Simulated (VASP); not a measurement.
# LuC2 (I4/mmm) in VASP: electric field gradients with r2SCAN

Aim: the electric field gradients of LuC2 with r2SCAN.

All numbers are computed with VASP 6.6.1; they aren't measurements. Logs are shortened: lines on timing, memory, paths and dates and some standing lists are left out, and cuts for length are marked.

## 1. The cell of the first run

Symmetry: I4/mmm, No. 139, tetragonal system. Conventional cell: a = 3.566 Å, b = 3.566 Å, c = 6.058 Å, α = 90.00°, β = 90.00°, γ = 90.00°. Within 3.6 Å of Lu (site symmetry 4/mmm) lie 12 C at 2.54 to 3.52 Å and 4 Lu at 3.57 Å. Within 1.3 Å of C (site symmetry 4mm) lie 1 C at 0.98 Å.

## 2. Electric field gradients, r2SCAN (shortest bond scaled by 0.75)

POSCAR

```
LuC2
1.0
   -1.7829560000      1.7829560000      3.0289500000
    1.7829560000     -1.7829560000      3.0289500000
    1.7829560000      1.7829560000     -3.0289500000
Lu C
1 2
Direct
    0.0000000000      0.0000000000      0.0000000000
    0.5809527500      0.5809527500      0.0000000000
    0.4190472500      0.4190472500      0.0000000000
```

INCAR.step1

```
SYSTEM = LuC2
ALGO = Normal
EDIFF = 1E-4
ENCUT = 520
GGA = PE
ISMEAR = -1
LASPH = .TRUE.
LCHARG = .FALSE.
LREAL = .FALSE.
LWAVE = .TRUE.
NBANDS = 24
NELM = 80
PREC = Accurate
SIGMA = 0.05
```

INCAR.step2

```
SYSTEM = LuC2
ALGO = Normal
EDIFF = 1E-8
ENCUT = 520
ISIF = 2
ISMEAR = -1
ISTART = 1
LASPH = .TRUE.
LCHARG = .FALSE.
LEFG = .TRUE.
LMIXTAU = .TRUE.
LREAL = .FALSE.
LWAVE = .FALSE.
METAGGA = R2SCAN
NBANDS = 24
NELM = 80
PREC = Accurate
SIGMA = 0.05
```

KPOINTS

```
k-points
0
G
  11 11 11
  0 0 0
```

Potentials or basis: VASP PAW PBE potentials, release 64 (Lu, C).

The run is started by

```bash
$ cat potpaw_PBE.64/Lu/POTCAR potpaw_PBE.64/C/POTCAR > POTCAR
$ cp INCAR.step1 INCAR
$ mpirun -np 1 vasp_std > vasp.out
$ cp INCAR.step2 INCAR
$ mpirun -np 1 vasp_std > vasp.out
```

OUTCAR:

```text
SYSTEM = LuC2
   EDIFF = 1E-8
   ENCUT = 520
   ISIF = 2
   ISMEAR = -1
   ISTART = 1
   LASPH = .TRUE.
   LREAL = .FALSE.
   METAGGA = R2SCAN
   NELM = 80
   PREC = Accurate

 ion  position               nearest neighbor table
   1  0.000  0.000  0.000-   2 2.54   3 2.54   2 2.57   3 2.57   2 2.57   2 2.57   2 2.57   3 2.57
                             3 2.57   3 2.57
   2  0.581  0.581  0.000-   3 0.98   1 2.54   1 2.57   1 2.57   1 2.57   1 2.57
   3  0.419  0.419  0.000-   2 0.98   1 2.54   1 2.57   1 2.57   1 2.57   1 2.57

 -----------------------------------------------------------------------------
|                                                                             |
|           W    W    AA    RRRRR   N    N  II  N    N   GGGG   !!!           |
|           W    W   A  A   R    R  NN   N  II  NN   N  G    G  !!!           |
|           W    W  A    A  R    R  N N  N  II  N N  N  G       !!!           |
|           W WW W  AAAAAA  RRRRR   N  N N  II  N  N N  G  GGG   !            |
|           WW  WW  A    A  R   R   N   NN  II  N   NN  G    G                |
|           W    W  A    A  R    R  N    N  II  N    N   GGGG   !!!           |
|                                                                             |
|     The distance between some ions is very small. Please check the          |
|     nearest-neighbor list in the OUTCAR file.                               |
|     I HOPE YOU KNOW WHAT YOU ARE DOING!                                     |
|                                                                             |
 -----------------------------------------------------------------------------

  LATTYP: Found a body centered tetragonal cell.
 ALAT       =     3.5659120000
 C/A-ratio  =     1.6988360902

  Lattice vectors:

 A1 = (  -1.7829560000,   1.7829560000,   3.0289500000)
 A2 = (   1.7829560000,  -1.7829560000,   3.0289500000)
 A3 = (   1.7829560000,   1.7829560000,  -3.0289500000)

Analysis of symmetry for initial positions (statically):
=====================================================================
 Subroutine PRICEL returns:
 Original cell was already a primitive cell.

 Routine SETGRP: Setting up the symmetry group for a
 body centered tetragonal supercell.

 Subroutine GETGRP returns: Found 16 space group operations
 (whereof 16 operations were pure point group operations)
 out of a pool of 16 trial point group operations.

The static configuration has the point symmetry D_4h.

Analysis of symmetry for dynamics (positions and initial velocities):
=====================================================================
 Subroutine PRICEL returns:
 Original cell was already a primitive cell.

 Routine SETGRP: Setting up the symmetry group for a
 body centered tetragonal supercell.

 Subroutine GETGRP returns: Found 16 space group operations
 (whereof 16 operations were pure point group operations)
 out of a pool of 16 trial point group operations.

The dynamic configuration has the point symmetry D_4h.

 Subroutine INISYM returns: Found 16 space group operations
 (whereof 16 operations are pure point group operations),
 and found     1 'primitive' translations

----------------------------------------------------------------------------------------

                                     Primitive cell

  volume of cell :      38.5153

  direct lattice vectors                    reciprocal lattice vectors
    -1.782956000  1.782956000  3.028950000     0.000000000  0.280433168  0.165073705
     1.782956000 -1.782956000  3.028950000     0.280433168  0.000000000  0.165073705
     1.782956000  1.782956000 -3.028950000     0.280433168  0.280433168  0.000000000

  length of vectors
     3.941116885  3.941116885  3.941116885     0.325410648  0.325410648  0.396592390

  position of ions in fractional coordinates (direct lattice)
     0.000000000  0.000000000  0.000000000
     0.580952750  0.580952750  0.000000000
     0.419047250  0.419047250  0.000000000

  ion indices of the primitive-cell ions
   primitive index   ion index
                 1           1
                 2           2
                 3           3

----------------------------------------------------------------------------------------

 KPOINTS: k-points

Automatic generation of k-mesh.
 Grid dimensions read from file:
 generate k-points for:   11   11   11

 Generating k-lattice:

  Cartesian coordinates                     Fractional coordinates (reciprocal lattice)
     0.000000000  0.025493924  0.015006700     0.090909091 -0.000000000  0.000000000
     0.025493924  0.000000000  0.015006700    -0.000000000  0.090909091  0.000000000
     0.025493924  0.025493924  0.000000000     0.000000000  0.000000000  0.090909091

  Length of vectors
     0.029582786  0.029582786  0.036053854

  Shift w.r.t. Gamma in fractional coordinates (k-lattice)
     0.000000000  0.000000000  0.000000000

 Subroutine IBZKPT returns following result:
 ===========================================

 Found    126 irreducible k-points:

 Following reciprocal coordinates:
            Coordinates               Weight
  0.000000  0.000000  0.000000      1.000000
  0.090909  0.000000  0.000000      8.000000
  0.181818 -0.000000  0.000000      8.000000
  0.272727  0.000000  0.000000      8.000000
  0.363636  0.000000  0.000000      8.000000
  0.454545  0.000000  0.000000      8.000000
[... 16 lines left out ...]
 -0.272727  0.181818  0.000000     16.000000
 -0.181818  0.181818  0.000000      4.000000
 [... further k-points ...]
   k-points           NKPTS =    126   k-points in BZ     NKDIM =    126   number of bands    NBANDS=     24
   number of dos      NEDOS =    301   number of ions     NIONS =      3
   total plane-waves  NPLWV =  27000
   dimension x,y,z NGX =    30 NGY =   30 NGZ =   30
   dimension x,y,z NGXF=    60 NGYF=   60 NGZF=   60
   ions per type =               1   2
   NGX,Y,Z   is equivalent  to a cutoff of  12.65, 12.65, 12.65 a.u.
   NGXF,Y,Z  is equivalent  to a cutoff of  25.31, 25.31, 25.31 a.u.
 SYSTEM =  LuC2
   PREC   = accura    normal or accurate (medium, high low for compatibility)
   ISTART =      1    job   : 0-new  1-cont  2-samecut
   ICHARG =      0    charge: 1-file 2-atom 10-const
   ISPIN  =      1    spin polarized calculation?
   LNONCOLLINEAR =      F non collinear calculations
   LSORBIT =      F    spin-orbit coupling
   LASPH  =      T    aspherical Exc in radial PAW
   ENCUT  =  520.0 eV  38.22 Ry    6.18 a.u.   7.33  7.33  7.33*2*pi/ulx,y,z
   NELM   =     80;   NELMIN=  2; NELMDL=  0     # of ELM steps
   EDIFF  = 0.1E-07   stopping-criterion for ELM
   LREAL  =      F    real-space projection
   EDIFFG = 0.1E-06   stopping-criterion for IOM
   NSW    =      0    number of steps for IOM
   IBRION =     -1    ionic relax: 0-MD 1-quasi-New 2-CG
   NFREE  =      0    steps in history (QN), initial steepest desc. (CG)
   ISIF   =      2    stress and relaxation
   ISYM   =      2    0-nonsym 1-usesym 2-fastsym
   POTIM  = 0.5000    time-step for ionic-motion
   TEBEG  =    0.0;   TEEND  =   0.0 temperature during run
   PSTRESS=    0.0 pullay stress
   NELECT =      33.0000    total number of electrons
   NUPDOWN=      -1.0000    fix difference up-down
   EMIN   =  10.00;   EMAX   =-10.00  energy-range for DOS
   EFERMI =   0.00;   METHOD = LEGACY
   ISMEAR =    -1;   SIGMA  =   0.05  broadening in eV -4-tet -1-fermi 0-gaus
   EFERMI_NEDOS =   21; number of points for ismear=-14 and -15
   IALGO  =     38    algorithm
   IMIX   =      4    mixing-type and parameters
     AMIX     =   0.40;   BMIX     =  1.00
     AMIX_MAG =   1.60;   BMIX_MAG =  1.00
  volume/ion in A,a.u.               =      12.84        86.64
  Fermi-wavevector in a.u.,A,eV,Ry     =   1.554897  2.938330 32.894880  2.417705
  Thomas-Fermi vector in A             =   2.658917
   LORBIT       =      0    0 simple, 1 ext, 2 COOP (PROOUT), +10 PAW based schemes
   METAGGA = R2SCAN    functional components
   LHFCALC =     F    Hartree Fock is set to
   AEXX    =    0.0000 exact exchange contribution
   IVDW    =     0    specifies the selected vdW correction
   LEPSILON=     F    determine dielectric tensor
   LRPA    =     F    only Hartree local field effects (RPA)
 non-spin polarized calculation
  energy-cutoff  :      520.00
  volume of cell :       38.52
 maximum number of plane-waves:      1055
 NGX is ok and might be reduce to    30
   NGX = 15   NGY = 15   NGZ = 15

 number of electron      32.9999992 magnetization

 Free energy of the ion-electron system (eV)
  ---------------------------------------------------
  ext. energy  EPLUGINS =         0.00000000
  ---------------------------------------------------
  free energy    TOTEN  =       -52.60285102 eV

  energy without entropy =      -52.59608496  energy(sigma->0) =      -52.59946799

 E-fermi :   5.2846     XC(G=0): -12.3437

 val. band max:        5.2745321152   @ k =   0.0000   0.0000   0.0000
 cond. band min:       5.3033164923   @ k =  -0.3636  -0.4545   0.0909
 fundamental gap:      0.0287843770
 Fermi energy:         5.2845532571

 k-point     1 :       0.0000    0.0000    0.0000
  band No.  band energies     occupation
      1     -53.6653      2.00000
      2     -23.7150      2.00000
      3     -23.7150      2.00000
      4     -23.4515      2.00000
      5     -14.1663      2.00000
      6      -2.4661      2.00000
[... 16 lines left out ...]
     23      13.7184      0.00000
     24      15.4935      0.00000

 k-point     2 :       0.0909    0.0000    0.0000
  band No.  band energies     occupation
      1     -53.6644      2.00000
      2     -23.7405      2.00000
      3     -23.7137      2.00000
      4     -23.4572      2.00000
      5     -14.1073      2.00000
      6      -2.6490      2.00000
[... 16 lines left out ...]
     23      14.1358      0.00000
     24      14.9000      0.00000
[... 565 lines left out ...]
     23      12.7871      0.00000
     24      15.3711      0.00000

 k-point    24 :      -0.1818    0.1818    0.0000
  band No.  band energies     occupation
      1     -53.6601      2.00000
      2     -23.8147      2.00000
      3     -23.7678      2.00000
      4     -23.4655      2.00000
      5     -13.8538      2.00000
      6      -3.2478      2.00000
[... 16 lines left out ...]
     23      12.9791      0.00000
     24      15.4815      0.00000

 [... further k-points ...]
[... 5 lines left out ...]
  --------------------------------------------------------------------------------------
  -------------------------------------------------------------------------------------
  Total       -0.1796831     -0.1796831     49.3207964      0.0000000     -0.0000000      0.0000000
  in kB       -7.4745418     -7.4745418   2051.6690912      0.0000000     -0.0000000      0.0000000
  external PRESSURE =     678.9066692 kB  Pullay stress =       0.0000000 kB

 VOLUME and BASIS-vectors are now :
 -----------------------------------------------------------------------------
  energy-cutoff  :      520.00
  volume of cell :       38.52
      direct lattice vectors                 reciprocal lattice vectors
    -1.782956000  1.782956000  3.028950000     0.000000000  0.280433168  0.165073705
     1.782956000 -1.782956000  3.028950000     0.280433168  0.000000000  0.165073705
     1.782956000  1.782956000 -3.028950000     0.280433168  0.280433168  0.000000000

 POSITION                                       TOTAL-FORCE (eV/Angst)
 -----------------------------------------------------------------------------------
      0.00000      0.00000      0.00000        -0.000000     -0.000000      0.000000
      0.00000      0.00000      3.51935        -0.000000     -0.000000     54.550169
      0.00000      0.00000      2.53855         0.000000      0.000000    -54.550169
 -----------------------------------------------------------------------------------
    total drift:                                0.000000      0.000000      0.000000

  FREE ENERGIE OF THE ION-ELECTRON SYSTEM (eV)
  ---------------------------------------------------
  free  energy   TOTEN  =       -52.6028510197 eV

  energy  without entropy=      -52.5960849607  energy(sigma->0) =      -52.59946799

 Electric field gradients (V/A^2)
---------------------------------------------------------------------
 ion       V_xx      V_yy      V_zz      V_xy      V_xz      V_yz
---------------------------------------------------------------------
   1      75.052    75.052  -150.103     0.001     0.002     0.002
   2      44.575    44.575   -89.150    -0.001    -0.001    -0.001
   3      44.575    44.575   -89.150    -0.001    -0.001    -0.001
---------------------------------------------------------------------

 Electric field gradients after diagonalization (V/A^2)
 (convention: |V_zz| > |V_xx| > |V_yy|)
----------------------------------------------------------------------
 ion       V_xx      V_yy      V_zz     asymmetry (V_yy - V_xx)/ V_zz
----------------------------------------------------------------------
   1      75.053    75.050  -150.103       0.000
   2      44.576    44.573   -89.150       0.000
   3      44.576    44.573   -89.150       0.000
----------------------------------------------------------------------

           NMR quadrupolar parameters

 Cq : quadrupolar parameter    Cq=e*Q*V_zz/h
 eta: asymmetry parameters     (V_yy - V_xx)/ V_zz
 Q  : nuclear electric quadrupole moment in mb (millibarn)
----------------------------------------------------------------------
 ion       Cq(MHz)       eta       Q (mb)
----------------------------------------------------------------------
   1      -0.363       0.000       1.000
   2      -0.216       0.000       1.000
   3      -0.216       0.000       1.000
----------------------------------------------------------------------
```

Run time: 8.6 min. Hardware: 1 thread of Intel Xeon Platinum 8488C (Sapphire Rapids), shared host; peak memory 0.27 GiB.

What came out:

| Quantity | Value |
| --- | --- |
| Free energy | -52.6029 eV |
| Pressure | 67.9 GPa |
| Largest force | 54.550 eV/Å |
| Band gap on the k mesh | zero (an odd number of electrons rules out a gap without spin polarisation) |
| Largest electric field gradient by atom | Lu -150.1; C -89.2 V/Å² |

Forces on the atoms (eV/Å):
```
Lu    0.000   0.000   0.000
C     0.000   0.000  54.550
C     0.000   0.000 -54.550
```

Stress tensor (GPa, compression positive):
```
 -0.75   0.00   0.00
  0.00  -0.75   0.00
  0.00   0.00 205.17
```

Electric field gradients, principal values (V/Å²):
```csv
atom,least,middle,greatest (by size)
1 Lu,75.050,75.053,-150.103
2 C,44.573,44.576,-89.150
3 C,44.573,44.576,-89.150
```

Caveat: the cell differs from its parent crystal (shortest bond scaled by 0.75); atoms lie so close that the PAW spheres overlap strongly, which falsifies energies and pressures; the cell stands under pressure; without QUAD_EFG the Cq values of the log hold for a quadrupole moment of 1 mb, not for the nuclei; the PAW data sets were made with another functional, which shifts forces and pressure a little; spin-orbit coupling is left out, which moves the levels of the heavy elements.
